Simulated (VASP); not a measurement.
# YF3 (Pnma) in VASP: single point with PBEsol

Aim: the single point of YF3 with PBEsol.

Program: VASP 6.6.1. These are calculated values, not measurements. Logs are shortened: lines on timing, memory, paths and dates and some standing lists are left out, and cuts for length are marked.

## (1) The cell of the first run

It takes space group Pnma (No. 62, orthorhombic). Conventional cell: a = 6.331 Å, b = 6.839 Å, c = 4.369 Å, α = 90.00°, β = 90.00°, γ = 90.00°. Y (site symmetry m) has 9 F at 2.28 to 2.51 Å within 3.0 Å. F (site symmetry 1) has 3 Y at 2.28 to 2.30 Å and 9 F at 2.50 to 2.92 Å within 3.0 Å. Within 3.0 Å of F (site symmetry m) lie 3 Y at 2.28 to 2.51 Å and 10 F at 2.57 to 2.92 Å.

## (2) Single point, PBEsol

File INCAR:

```
ALGO = Normal ; EDIFF = 1E-6
ENCUT = 520 ; GGA = PS
ISIF = 2 ; ISMEAR = 0
LASPH = T ; LCHARG = F
LREAL = Auto ; LWAVE = F
NBANDS = 150 ; NELM = 80
PREC = Accurate ; SIGMA = 0.02
```

File KPOINTS:

```
Automatic mesh
0
Gamma
  2 2 2
  0.5 0.5 0.5
```

File POSCAR:

```
YF3
1.0
   -6.3309041393      0.0000000000      4.3691678431
    6.3309041393      0.0000000000      4.3691678431
    0.0000000000      6.8393605059     -4.3691678431
Y F
8 24
Direct
    0.5288819041      0.1597823925      0.7500000000
    0.0288819041      0.6597823925      0.7500000000
    0.9097823925      0.7788819041      0.2500000000
    0.4097823925      0.2788819041      0.2500000000
    0.5902176075      0.7211180959      0.7500000000
    0.0902176075      0.2211180959      0.7500000000
    0.9711180959      0.3402176075      0.2500000000
    0.4711180959      0.8402176075      0.2500000000
    0.3248995869      0.4899596409      0.4368585694
    0.8248995869      0.9899596409      0.4368585694
    0.5531010714      0.8880410175      0.5631414306
    0.0531010714      0.3880410175      0.5631414306
    0.7600403591      0.4251004131      0.0631414306
    0.2600403591      0.9251004131      0.0631414306
    0.3619589825      0.1968989286      0.9368585694
    0.8619589825      0.6968989286      0.9368585694
    0.1581773050      0.6812858817      0.2500000000
    0.6581773050      0.1812858817      0.2500000000
    0.9312858817      0.9081773050      0.7500000000
    0.4312858817      0.4081773050      0.7500000000
    0.5687141183      0.5918226950      0.2500000000
    0.0687141183      0.0918226950      0.2500000000
    0.3418226950      0.8187141183      0.7500000000
    0.8418226950      0.3187141183      0.7500000000
    0.1380410175      0.3031010714      0.0631414306
    0.6380410175      0.8031010714      0.0631414306
    0.7399596409      0.0748995869      0.9368585694
    0.2399596409      0.5748995869      0.9368585694
    0.9468989286      0.6119589825      0.4368585694
    0.4468989286      0.1119589825      0.4368585694
    0.1751004131      0.0100403591      0.5631414306
    0.6751004131      0.5100403591      0.5631414306
```

Potentials or basis: VASP PAW PBE potentials, release 64 (Y_sv, F).

The run is started by

```console
$ cat potpaw_PBE.64/Y_sv/POTCAR potpaw_PBE.64/F/POTCAR > POTCAR
$ mpirun -np 1 vasp_std > vasp.out
```

OUTCAR:

```text
EDIFF = 1E-6
   ENCUT = 520
   GGA = PS
   ISIF = 2
   ISMEAR = 0
   LASPH = T
   LREAL = Auto
   NELM = 80
   PREC = Accurate

 ion  position               nearest neighbor table
   1  0.529  0.160  0.750-  24 2.28  11 2.28  27 2.28  31 2.28  15 2.28  20 2.29  13 2.30  30 2.30
                            23 2.51   6 3.57   5 3.57   7 3.84   8 3.84   5 4.17   6 4.17   4 4.33
   2  0.029  0.660  0.750-  23 2.28  12 2.28  28 2.28  32 2.28  16 2.28  19 2.29  14 2.30  29 2.30
                            24 2.51   6 3.57   5 3.57   8 3.84   7 3.84   6 4.17   5 4.17   3 4.33
   3  0.910  0.779  0.250-  22 2.28  26 2.28  10 2.28  13 2.28  29 2.28  17 2.29  31 2.30  16 2.30
                            21 2.51   8 3.57   7 3.57   6 3.84   5 3.84   7 4.17   8 4.17   2 4.33
   4  0.410  0.279  0.250-  21 2.28  25 2.28   9 2.28  14 2.28  30 2.28  18 2.29  32 2.30  15 2.30
                            22 2.51   8 3.57   7 3.57   5 3.84   6 3.84   8 4.17   7 4.17   1 4.33
   5  0.590  0.721  0.750-  20 2.28  16 2.28  32 2.28  27 2.28  11 2.28  23 2.29   9 2.30  26 2.30
                            19 2.51   2 3.57   1 3.57   4 3.84   3 3.84   1 4.17   2 4.17   8 4.33
   6  0.090  0.221  0.750-  19 2.28  15 2.28  31 2.28  28 2.28  12 2.28  24 2.29  10 2.30  25 2.30
                            20 2.51   2 3.57   1 3.57   3 3.84   4 3.84   2 4.17   1 4.17   7 4.33
   7  0.971  0.340  0.250-  18 2.28  29 2.28  13 2.28   9 2.28  25 2.28  22 2.29  27 2.30  12 2.30
                            17 2.51   4 3.57   3 3.57   1 3.84   2 3.84   3 4.17   4 4.17   6 4.33
   8  0.471  0.840  0.250-  17 2.28  30 2.28  14 2.28  10 2.28  26 2.28  21 2.29  28 2.30  11 2.30
                            18 2.51   4 3.57   3 3.57   2 3.84   1 3.84   4 4.17   3 4.17   5 4.33
   9  0.325  0.490  0.437-   4 2.28   7 2.28   5 2.30
[... 21 lines left out ...]
  31  0.175  0.010  0.563-   6 2.28   1 2.28   3 2.30
  32  0.675  0.510  0.563-   5 2.28   2 2.28   4 2.30

  LATTYP: Found a face centered orthorhombic cell.
 ALAT       =     8.7383356862
 B/A-ratio  =     1.4489954075
 C/A-ratio  =     1.5653691393

  Lattice vectors:

 A1 = (   6.3309041393,   6.8393605059,   0.0000000000)
 A2 = (   0.0000000000,   6.8393605059,   4.3691678431)
 A3 = (   6.3309041393,   0.0000000000,   4.3691678431)

Analysis of symmetry for initial positions (statically):
=====================================================================
 Subroutine PRICEL returns following result:

  LATTYP: Found a simple orthorhombic cell.
 ALAT       =     4.3691678431
 B/A-ratio  =     1.4489954075
 C/A-ratio  =     1.5653691393

  Lattice vectors:

 A1 = (   0.0000000000,   0.0000000000,   4.3691678431)
 A2 = (   6.3309041393,   0.0000000000,   0.0000000000)
 A3 = (   0.0000000000,   6.8393605059,   0.0000000000)

   2 primitive cells build up your supercell.

 Routine SETGRP: Setting up the symmetry group for a
[... 151 lines left out ...]
   NELECT =     256.0000    total number of electrons
   NUPDOWN=      -1.0000    fix difference up-down
   EMIN   =  10.00;   EMAX   =-10.00  energy-range for DOS
   EFERMI =   0.00;   METHOD = LEGACY
   ISMEAR =     0;   SIGMA  =   0.02  broadening in eV -4-tet -1-fermi 0-gaus
   EFERMI_NEDOS =   21; number of points for ismear=-14 and -15
   IALGO  =     38    algorithm
   IMIX   =      4    mixing-type and parameters
     AMIX     =   0.40;   BMIX     =  1.00
     AMIX_MAG =   1.60;   BMIX_MAG =  1.00
  volume/ion in A,a.u.               =      11.82        79.79
  Fermi-wavevector in a.u.,A,eV,Ry     =   1.437203  2.715920 28.103554  2.065553
  Thomas-Fermi vector in A             =   2.556307
   LORBIT       =      0    0 simple, 1 ext, 2 COOP (PROOUT), +10 PAW based schemes
   GGA     = PS    functional components
   LHFCALC =     F    Hartree Fock is set to
   AEXX    =    0.0000 exact exchange contribution
   IVDW    =     0    specifies the selected vdW correction
   LEPSILON=     F    determine dielectric tensor
   LRPA    =     F    only Hartree local field effects (RPA)
 non-spin polarized calculation
 Gauss-broadening in eV      SIGMA  =   0.02
  energy-cutoff  :      520.00
  volume of cell :      378.36
 maximum number of plane-waves:     10206
 NGX is ok and might be reduce to    60
   NGX = 29   NGY = 29   NGZ = 31

 number of electron     256.0000013 magnetization

 Free energy of the ion-electron system (eV)
  ---------------------------------------------------
  ext. energy  EPLUGINS =         0.00000000
  ---------------------------------------------------
  free energy    TOTEN  =      -234.69138317 eV

  energy without entropy =     -234.69138317  energy(sigma->0) =     -234.69138317

 E-fermi :  -0.3013     XC(G=0): -10.9227

 val. band max:       -0.4182903931   @ k =   0.2500   0.2500   0.2500
 cond. band min:       7.5834033910   @ k =  -0.2500   0.2500   0.2500
 fundamental gap:      8.0016937841
 Fermi energy:        -0.3013006007

 k-point     1 :       0.2500    0.2500    0.2500
  band No.  band energies     occupation
      1     -38.9476      2.00000
      2     -38.9476      2.00000
      3     -38.9384      2.00000
      4     -38.9384      2.00000
      5     -38.9171      2.00000
      6     -38.9171      2.00000
[... 418 lines left out ...]
    139       8.2532      0.00000
    140       8.2532      0.00000
 [bands above 140 left out]

------------------------ aborting loop because EDIFF is reached ----------------------------------------

  FORCE on cell =-STRESS in cart. coord.  units (eV):
  Direction    XX          YY          ZZ          XY          YZ          ZX
  --------------------------------------------------------------------------------------
  -------------------------------------------------------------------------------------
  Total       -0.4231496     -0.6565983     -0.6876069      0.0000000      0.0000000      0.0000000
  in kB       -1.7918208     -2.7803557     -2.9116613      0.0000000      0.0000000      0.0000000
  external PRESSURE =      -2.4946126 kB  Pullay stress =       0.0000000 kB

 VOLUME and BASIS-vectors are now :
 -----------------------------------------------------------------------------
  energy-cutoff  :      520.00
  volume of cell :      378.36
      direct lattice vectors                 reciprocal lattice vectors
    -6.330904139  0.000000000  4.369167843    -0.078977661  0.073106250  0.114438268
     6.330904139  0.000000000  4.369167843     0.078977661  0.073106250  0.114438268
     0.000000000  6.839360506 -4.369167843     0.000000000  0.146212500  0.000000000

 POSITION                                       TOTAL-FORCE (eV/Angst)
 -----------------------------------------------------------------------------------
     -2.33673      5.12952     -0.26799         0.006838     -0.000000      0.002267
      3.99417      5.12952     -0.26799         0.006838     -0.000000      0.002267
     -0.82872      1.70984      6.28577        -0.006838     -0.000000      0.002267
     -0.82872      1.70984      1.91660        -0.006838     -0.000000      0.002267
      0.82872      5.12952      2.45257         0.006838      0.000000     -0.002267
      0.82872      5.12952     -1.91660         0.006838      0.000000     -0.002267
[... 24 lines left out ...]
     -1.04498      3.85153     -1.65155        -0.003098     -0.004780     -0.003953
     -1.04498      3.85153      2.71762        -0.003098     -0.004780     -0.003953
 -----------------------------------------------------------------------------------
    total drift:                               -0.000000      0.000000     -0.000000

  FREE ENERGIE OF THE ION-ELECTRON SYSTEM (eV)
  ---------------------------------------------------
  free  energy   TOTEN  =      -234.6913831743 eV

  energy  without entropy=     -234.6913831743  energy(sigma->0) =     -234.69138317
```

OSZICAR:

```text
N       E                     dE             d eps       ncg     rms          rms(c)
DAV:   1     0.217652723811E+04    0.21765E+04   -0.14691E+05   924   0.176E+03
DAV:   2    -0.838894262029E+02   -0.22604E+04   -0.21977E+04  1046   0.461E+02
DAV:   3    -0.244863491709E+03   -0.16097E+03   -0.16045E+03  1022   0.118E+02
DAV:   4    -0.257028632081E+03   -0.12165E+02   -0.12147E+02  1448   0.210E+01
DAV:   5    -0.257549046122E+03   -0.52041E+00   -0.52028E+00  1168   0.499E+00    0.865E+01
DAV:   6    -0.235246672324E+03    0.22302E+02   -0.93413E+01  1056   0.271E+01    0.756E+01
DAV:   7    -0.234786168540E+03    0.46050E+00   -0.11058E+01  1344   0.768E+00    0.448E+01
DAV:   8    -0.234759655248E+03    0.26513E-01   -0.21602E+00  1048   0.476E+00    0.358E+00
DAV:   9    -0.234690479001E+03    0.69176E-01   -0.82944E-01  1056   0.266E+00    0.179E+00
DAV:  10    -0.234690716651E+03   -0.23765E-03   -0.92321E-02  1104   0.958E-01    0.337E-01
DAV:  11    -0.234691599271E+03   -0.88262E-03   -0.75504E-03  1120   0.254E-01    0.482E-01
DAV:  12    -0.234691367187E+03    0.23208E-03   -0.49323E-03  1008   0.256E-01    0.186E-01
DAV:  13    -0.234691369814E+03   -0.26265E-05   -0.79313E-04  1184   0.121E-01    0.590E-02
DAV:  14    -0.234691380393E+03   -0.10579E-04   -0.93432E-05  1136   0.359E-02    0.254E-02
DAV:  15    -0.234691383373E+03   -0.29801E-05   -0.14980E-05  1152   0.121E-02    0.191E-02
DAV:  16    -0.234691383000E+03    0.37302E-06   -0.22678E-05   992   0.203E-02    0.928E-03
DAV:  17    -0.234691383174E+03   -0.17401E-06   -0.44376E-06   920   0.834E-03
   1 F= -.23469138E+03 E0= -.23469138E+03  d E =-.813897E-17
```

It took 8.3 min on 1 thread of Oxide Virtual Turin-like, shared host; peak memory 0.51 GiB.

What came out:

* Free energy: -234.6914 eV
* Pressure: -0.2 GPa
* Largest force: 0.007 eV/Å
* Band gap on the k mesh: 8.00 eV

Forces in eV/Å, atoms in the order of the input:
```
Y    0.007  0.000  0.002
Y    0.007  0.000  0.002
Y   -0.007  0.000  0.002
Y   -0.007  0.000  0.002
Y    0.007  0.000 -0.002
Y    0.007  0.000 -0.002
Y   -0.007  0.000 -0.002
Y   -0.007  0.000 -0.002
F    0.003  0.005  0.004
F    0.003  0.005  0.004
F   -0.003 -0.005  0.004
F   -0.003 -0.005  0.004
F    0.003 -0.005 -0.004
F    0.003 -0.005 -0.004
F   -0.003  0.005 -0.004
F   -0.003  0.005 -0.004
F   -0.002  0.000 -0.001
F   -0.002  0.000 -0.001
F    0.002  0.000 -0.001
F    0.002  0.000 -0.001
F   -0.002  0.000  0.001
F   -0.002  0.000  0.001
F    0.002  0.000  0.001
F    0.002  0.000  0.001
F    0.003 -0.005  0.004
F    0.003 -0.005  0.004
F   -0.003  0.005  0.004
F   -0.003  0.005  0.004
F    0.003  0.005 -0.004
F    0.003  0.005 -0.004
F   -0.003 -0.005 -0.004
F   -0.003 -0.005 -0.004
```

Stress tensor (GPa, compression positive):
```
-0.18  0.00  0.00
 0.00 -0.28  0.00
 0.00  0.00 -0.29
```

Levels at points of the mesh, in eV from the valence-band top:
| k point | band 126 | band 127 | band 128 | band 129 | band 130 | band 131 |
| --- | --- | --- | --- | --- | --- | --- |
| (0.25, 0.25, 0.25) | -0.11 | 0.00 | 0.00 | 8.12 | 8.12 | 8.18 |

Caveat: the PAW data sets were made with another functional, which shifts forces and pressure a little; a shifted mesh leaves out Γ, where band edges can lie.
